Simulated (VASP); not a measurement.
Write the native input for VASP 6.6.1 that does the following.

| Quantity | Value |
| --- | --- |
| Task | single point |
| Functional | PBEsol |
| Potentials or basis | VASP PAW PBE potentials, release 64 (Sc_sv, Cu) |
| Cutoff | 520 eV |
| k mesh | 14 × 14 × 14 |
| Occupations | gaussian, width 0.15 eV |
| Spin | no spin polarisation |
| Dipole correction | no |
| Further INCAR settings | ALGO = Normal; EDIFF = 1e-07; NBANDS = 18 |

The structure of ScCu lies in POSCAR:

```
ScCu
1.0
    3.2560000000      0.0000000000      0.0000000000
    0.0000000000      3.2560000000      0.0000000000
    0.0000000000      0.0000000000      3.2560000000
Sc Cu
1 1
Direct
    0.5000000000      0.5000000000      0.5000000000
    0.0000000000      0.0000000000      0.0000000000
```

One way to write it, as run:

INCAR

```
ALGO = Normal ; EDIFF = 1E-7
ENCUT = 520 ; GGA = PS
ISIF = 2 ; ISMEAR = 0
LASPH = T ; LCHARG = F
LREAL = F ; LWAVE = F
NBANDS = 18 ; NELM = 100
PREC = Accurate ; SIGMA = 0.15
```

KPOINTS

```
k-points
0
Gamma
  14 14 14
```

Potentials or basis: VASP PAW PBE potentials, release 64 (Sc_sv, Cu).

Run with:

```console
$ cat potpaw_PBE.64/Sc_sv/POTCAR potpaw_PBE.64/Cu/POTCAR > POTCAR
$ mpirun -np 1 vasp_std > vasp.out
```

Results of the run:

```
Pressure               : -3.5 GPa
Band gap on the k mesh : zero (bands 11 and 12 overlap by 1.95 eV)
```

Caveat: the cell stands under tension; the PAW data sets were made with another functional, which shifts forces and pressure a little.

Run time: 59 s on 1 thread of Intel Xeon 8259CL (shared host), peak memory 0.2 GiB.
